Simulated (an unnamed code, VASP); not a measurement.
# GaP in two plane-wave programs, part 2 of 2

Aim: how closely do two programs agree when they are given the same cell, functional and k mesh? The cell is taken from a series of runs on this material, whose earlier steps may have relaxed, scaled, displaced or heated it; both programs get it as it stands.

VASP 6.6.1 and the unnamed code.

So far: Starting point; VASP: zone-centre phonons, PBE.

## 3. The unnamed code: zone-centre phonons, PBE

Level of this step: the unnamed code beside VASP: Kohn-Sham DFT, plane waves, PBE (unnamed code).

The unnamed code runs on its PAW soft_1 files.

The same cell, functional and mesh now go to the unnamed code, which takes its cutoff from its data sets.

File input.yaml:

```yaml
crystal:
  lattice:
    - [-0.1011467291, 2.7622435998, 2.7622435998]
    - [2.7622435998, -0.1011467291, 2.7622435998]
    - [2.7622435998, 2.7622435998, -0.1011467291]
  atoms:
    - { symbol: P, position: [0.7478881236, 0.7478881236, 0.7478881236] }
    - { symbol: Ga, position: [0.0021118764, 0.0021118764, 0.0021118764] }
kpoints:
  mp_grid: { grid: [12, 12, 12] }
hamiltonian:
  xc: pbe
  pseudopotentials: { kind: paw, paw: { folder: soft_1 } }
scf:
  occupations: { method: fixed }
output:
  eigenvalues: true
phonons:
  method: dfpt
  dielectric: true
  rigid_motions: translations
```

The run is started by

```
> dft run input.yaml --threads 4 --pin off --max-ram 10240MiB --backend cpu --events-out ev --progress --plain --runs-dir out
```

Numbers of over 12 decimals in the logs are rounded to 6 here.

What it wrote:

```text
Engine: dft, aarch64-unknown-linux-gnu
Pseudopotentials: kind: paw
Pseudopotential: P, paw, valence charge 5, recommended cutoff 420 eV (normal), soft_1/P.paw
Pseudopotential: Ga, paw, valence charge 13, recommended cutoff 420 eV (normal), soft_1/Ga.paw
Functional definition: PBE
  parameter kappa = 0.804
  parameter beta = 0.066725
  exchange = pbe_x(kappa = kappa, mu = beta*pi^2/3)
  correlation = pbe_c(beta = beta)
Crystal: 2 atoms, lattice volume = 44.466 Å³
Basis set: ecut = 420 eV, 875 PW (Γ), exchange–correlation on 54×54×54 points (8 copies of the dense FFT grid, shifted against one another)
Bands: 13, of which v1, the nominal top of the filled ones, is band 9 counted from 1 (8 counted from 0)
Symmetry: 6 space group operations
k-points: 476 of 1728 (irreducible under 2 space group operations, time reversal used)
Non-local potential: P, projectors of the file, l = 0: 2, l = 1: 2, l = 2: 1
Non-local potential: Ga, projectors of the file, l = 0: 2, l = 1: 2, l = 2: 3, l = 3: 1
PAW form: soft (Blöchl's): semilocal exchange-correlation on the pseudo side does not see the compensation charge
PAW one-centre angular grid: P, 110 points (default); XC on 64 Gauss nodes
PAW one-centre angular grid: Ga, 590 points (default); XC on 64 Gauss nodes
Initial density: superposition of atomic densities (chi_scale 0.1, normalization cell, long waves kept (reshape's long-wave potential 0.00 eV rms))
Initial wavefunctions: pseudopotential atomic-orbital guess
Functional: x = pbe(κ = 0.804, μ = 0.219515), c = pbe(β = 0.066725)
SCF iter   1: F=—  HF=-4539.624168 eV  |F-HF|=—  |Δ(HF+E_count)|=         —  Δρ=4.29e-2  dr2=6.49e-1  ethr=3.10e-3  ⟨swp⟩=5.0  Hψ=33149  notcnv=0  defer=923
preconditioner: auto → none  [insulator: Δε(μ)=1.049 eV  Ē_g=14.953 eV  n_scr=14 (ndim 8)  ℏωp=23.6 eV  f_vac=0.000  ε∞_Penn≈3.5]
SCF iter   2: F=—  HF=-4539.503940 eV  |F-HF|=—  |Δ(HF+E_count)|=   1.20e-1  Δρ=2.02e-2  dr2=1.00e-1  ethr=3.10e-3  ⟨swp⟩=2.1  Hψ=11389  notcnv=0  defer=893
SCF iter   3: F=—  HF=-4539.500155 eV  |F-HF|=—  |Δ(HF+E_count)|=   3.78e-3  Δρ=5.70e-3  dr2=1.49e-2  ethr=5.58e-4  ⟨swp⟩=3.0  Hψ=11426  notcnv=0  defer=931
SCF iter   4: F=—  HF=-4539.496285 eV  |F-HF|=—  |Δ(HF+E_count)|=   3.87e-3  Δρ=1.90e-3  dr2=6.65e-4  ethr=8.29e-5  ⟨swp⟩=2.1  Hψ=11495  notcnv=0  defer=939
SCF iter   5: F=—  HF=-4539.495941 eV  |F-HF|=—  |Δ(HF+E_count)|=   3.44e-4  Δρ=3.81e-4  dr2=2.83e-5  ethr=3.69e-6  ⟨swp⟩=2.0  Hψ=11431  notcnv=0  defer=945
SCF iter   6: F=—  HF=-4539.495961 eV  |F-HF|=—  |Δ(HF+E_count)|=   1.94e-5  Δρ=4.89e-5  dr2=5.96e-7  ethr=1.57e-7  ⟨swp⟩=2.0  Hψ=7932  notcnv=0  defer=95
SCF iter   7: F=—  HF=-4539.495962 eV  |F-HF|=—  |Δ(HF+E_count)|=   1.03e-6  Δρ=8.55e-6  dr2=2.60e-8  ethr=3.31e-9  ⟨swp⟩=2.9  Hψ=11810  notcnv=0  defer=8
SCF iter   8: F=—  HF=-4539.495962 eV  |F-HF|=—  |Δ(HF+E_count)|=   4.50e-8  Δρ=1.63e-6  dr2=1.13e-9  ethr=1.44e-10  ⟨swp⟩=3.0  Hψ=10708  notcnv=0  defer=8
SCF iter   9: F=-4539.495962 eV  HF=-4539.495962 eV  |F-HF|=3.64e-12  |Δ(HF+E_count)|=   2.46e-9  Δρ=2.38e-7  dr2=1.63e-11  ethr=1.00e-12  ⟨swp⟩=10.4  Hψ=47444  notcnv=0
SCF 1 converged in 9 iterations: F = -4539.495962 eV  dr2 = 1.63e-11
  greatest PAW one-centre occupation: 0.994 electrons in one spin orbital (limit 2), on the Ga atom at site 1 (counted from 0), in its partial waves of l = 2
NSCF: frozen V_eff on 5 k-points
DFPT response loops at Γ: preconditioner auto → none (the input reference at scf.mixing.eps_inf says where Resta's filter doesn't serve); β = 0.50; Broyden in place of MSR1
── the response to a field inside a basis, on 14×14×14 k-points: an SCF that follows is theirs, and a resumed run solves both again ──
Bands: 10, of which v1, the nominal top of the filled ones, is band 9 counted from 1 (8 counted from 0)
k-points: 280
Initial density: handed on by an earlier stage of this run
Initial wavefunctions: pseudopotential atomic-orbital guess (no wavefunctions were taken with the density)
Eigensolver: Dense (280 Hₖ)
SCF iter   1: F=—  HF=-4539.495157 eV  |F-HF|=—  |Δ(HF+E_count)|=         —  Δρ=1.93e-4  dr2=6.52e-6  ethr=1.00e-1
preconditioner: auto → none  [insulator: Δε(μ)=0.799 eV  Ē_g=12.780 eV  n_scr=14 (ndim 8)  ℏωp=23.6 eV  f_vac=0.018  ε∞_Penn≈4.4]
SCF iter   2: F=—  HF=-4539.495156 eV  |F-HF|=—  |Δ(HF+E_count)|=   6.38e-7  Δρ=1.48e-4  dr2=3.96e-6  ethr=3.62e-8
SCF iter   3: F=—  HF=-4539.495158 eV  |F-HF|=—  |Δ(HF+E_count)|=   1.17e-6  Δρ=3.42e-5  dr2=5.40e-7  ethr=2.20e-8
SCF iter   4: F=-4539.495157 eV  HF=-4539.495157 eV  |F-HF|=1.09e-8  |Δ(HF+E_count)|=   6.99e-7  Δρ=5.98e-6  dr2=1.49e-8  ethr=3.00e-9
SCF 1 converged in 4 iterations: F = -4539.495157 eV  dr2 = 1.49e-8
DFPT response loops at Γ: mixed as the last ones told, above
WARN: field response: ε∞ stands inside a basis, on 14×14×14 points; the force constants stand on the 12×12×12 k-mesh, whose period is 10.84 times the interband length at k = (0.0000, 0.0000, 0.0000), direct gap 0.839 eV, under 14: take them and everything formed from them as unconverged, and compare with a denser kpoints.mp_grid
SCF converged after 9 iterations
Free energy (F): -4539.495962 eV
Harris-Foulkes:  -4539.495962 eV  (|F-HF|=3.64e-12)
Internal energy: -4539.495962 eV  (E = F + TS)
E sigma→0 (E₀):  -4539.495962 eV
Fermi energy:    6.112384 eV
--- Per-component energies (eV) ---
  E_band       = -75.109267
  E_kinetic    = 178.007512
  E_local      = -1737.869284  (includes V_loc(G=0)·N_el)
  E_nonlocal   = -60.569472
  E_hartree    = 1038.016302
  E_xc         = -134.991856
  E_vxc        = -115.363521  (∫ρ·V_xc dr)
  E_paw        = -2550.025172  (= ΣΔE_a)
  E_vpaw       = -415.347028  (= ΣTr[D̂ρ^β])
  E_aug_tail   = -0.000198  (compensation charges beyond the density's cutoff)
  E_ewald      = -1272.063793
  E_smearing   = -0.000000  (= −TS)
  E_closure    = 0.000000  (closes the sum)
  Σ components = -4539.495962   (vs F -4539.495962, Δ=0.00e0)
--- Band table (eV; the first three rows and the last of 476) ---
  k-point 0: bands = [... 5 lower, -5.8784, 5.8535, 5.8535, 6.1124, 6.9516, 9.6578, 9.6578, 10.3485]
  k-point 1: bands = [... 5 lower, -5.8009, 4.9082, 5.7702, 6.0080, 7.6075, 9.8042, 9.8424, 10.4420]
  k-point 2: bands = [... 5 lower, -5.5741, 3.5250, 5.5693, 5.7803, 7.9728, 10.1507, 10.4212, 10.8511]
  k-point 475: bands = [... 5 lower, -3.8769, -0.1197, 4.7349, 4.7349, 6.8645, 10.4401, 10.4401, 13.7971]
--- Phonons (Γ-DFPT): 2 representative perturbations + reference, on 476 of 1728 k-points (Σ response iterations 6) ---
  k mesh reduced under 2 symmetry operations, with k and −k counted as one. Each operation leaves every solved perturbation unchanged. A smaller set is not considered because the run solves the response to a homogeneous field
  ASR residual: 2.204e-4 → 0.000e0 eV/Å²; symmetrization residual: 2.251e-6 eV/Å²
  ASR residual per site (eV/Å²): 8.57e-5 2.20e-4
  Γ frequencies (cm⁻¹): 0.00 0.00 0.00 308.04 308.04 336.16
  ε∞ (high-frequency dielectric tensor):
       11.556242    -0.326045    -0.326045
       -0.326045    11.556242    -0.326045
       -0.326045    -0.326045    11.556242
  ε⁰ (static dielectric tensor: ions relaxed, cell fixed):
       14.341693    -0.677666    -0.677666
       -0.677666    14.341693    -0.677666
       -0.677666    -0.677666    14.341693
  ε⁰ − ε∞ (ionic part):
        2.785452    -0.351621    -0.351621
       -0.351621     2.785452    -0.351621
       -0.351621    -0.351621     2.785452
  softest optical mode at Γ: 308.04 cm⁻¹; the repairs (sum rule, projections) moved no ω² at Γ by more than (1.04 cm⁻¹)²
  Born effective charges Z* (e; rows j = field, columns β = displacement):
    site 0:
        -2.31305    0.08881    0.08881
         0.08881   -2.31305    0.08881
         0.08881    0.08881   -2.31305
    site 1:
         2.31305   -0.08881   -0.08881
        -0.08881    2.31305   -0.08881
        -0.08881   -0.08881    2.31305
  Z* charge neutrality: 1.890e-4 e pre-enforcement
  solved inside a basis spanned on kpoints, on 14×14×14 k-points transformed towards the longest dipole: ε∞ is read to err by 3.3e-2, Z* by 1.4e-2 e (field_mesh: kpoints solves on kpoints); Z* is corrected for what the basis lacks
  optical modes at Γ without the LO–TO term, one row a degenerate level:
      ω (cm⁻¹)  modes    IR ((D/Å)²/amu)
        308.04      2            12.4118
        336.16      1             4.9054
  optical modes at Γ + LO–TO along q̂ = [1.0000, 0.0000, 0.0000]:
      ω (cm⁻¹)  modes    IR ((D/Å)²/amu)
        308.04      1             6.2059
        323.20      1             5.7748
        356.92      1             5.3365
  optical modes at Γ + LO–TO along q̂ = [0.0000, 1.0000, 0.0000]:
      ω (cm⁻¹)  modes    IR ((D/Å)²/amu)
        308.04      1             6.2059
        323.20      1             5.7748
        356.92      1             5.3365
  optical modes at Γ + LO–TO along q̂ = [0.0000, 0.0000, 1.0000]:
      ω (cm⁻¹)  modes    IR ((D/Å)²/amu)
        308.04      1             6.2059
        323.20      1             5.7748
        356.92      1             5.3365
```

Wall time 54 s (4 threads of Arm Neoverse V1, shared host); peak memory 1.2 GiB.

In the SCF lines HF is the Harris–Foulkes energy and dr2 the Hartree energy of the density residual, in eV; the loop may stop once dr2 is under the threshold and the program's other checks hold. Hψ counts applications of the Hamiltonian.

## 4. Comparison

Known differences besides the potentials themselves: fixed occupations in the unnamed code, narrow Gaussian smearing in VASP; VASP's response is taken on the typed mesh, the unnamed code refines its own for the field response alone; the cutoff is 420 eV in the unnamed code and 500 eV in VASP. Total energies have different zeros and are not compared.

Both answers:

```csv
quantity,unnamed code,VASP,difference
ε∞ xx,11.56,11.97,-3.45 %
ε∞ yy,11.56,11.97,-3.45 %
ε∞ zz,11.56,11.97,-3.45 %
Born charge of P1 (mean of the diagonal) (e),-2.31,-2.34,+0.03
Born charge of Ga2 (mean of the diagonal) (e),2.31,2.34,-0.03
optical mode 1 to 2 (cm⁻¹),308.0,307.1,+0.30 %
optical mode 3 (cm⁻¹),336.2,335.0,+0.34 %
```

Modes are paired by rising frequency, not by their patterns, so a pair may set unlike modes beside each other; they are those without the splitting of longitudinal modes.

## 5. Summary of results

| Quantity | Value |
| --- | --- |
| r.m.s. difference of the optical zone-centre modes, each program's sorted by frequency (zone-centre phonons, PBE) | 1.00 cm⁻¹ |
| difference in ε∞ xx (zone-centre phonons, PBE) | -3.5 % |

In words: The r.m.s. difference of the optical zone-centre modes, each program's sorted by frequency is 1.00 cm⁻¹ (zone-centre phonons, PBE). Among the rows given in per cent, the largest difference of the zone-centre phonons, PBE pair is in ε∞ xx, -3.5 %. How closely two codes agree says nothing of how well the functional describes the real material.

[Lines on the potential files, build, host, timing and source positions are cut from VASP's logs without a mark.]

[Logs are printed without paths, hosts, clocks, repeated set-up lines and the standing remarks that a program may print on its own settings, such as how far it seeks lower states.]

[Hosts, paths, dates, database ids (printed as entryN), source tags and the programs' standing remarks are cut or masked in the printed files.]

[VASP runs that did not converge can be left out without a line of their own.]
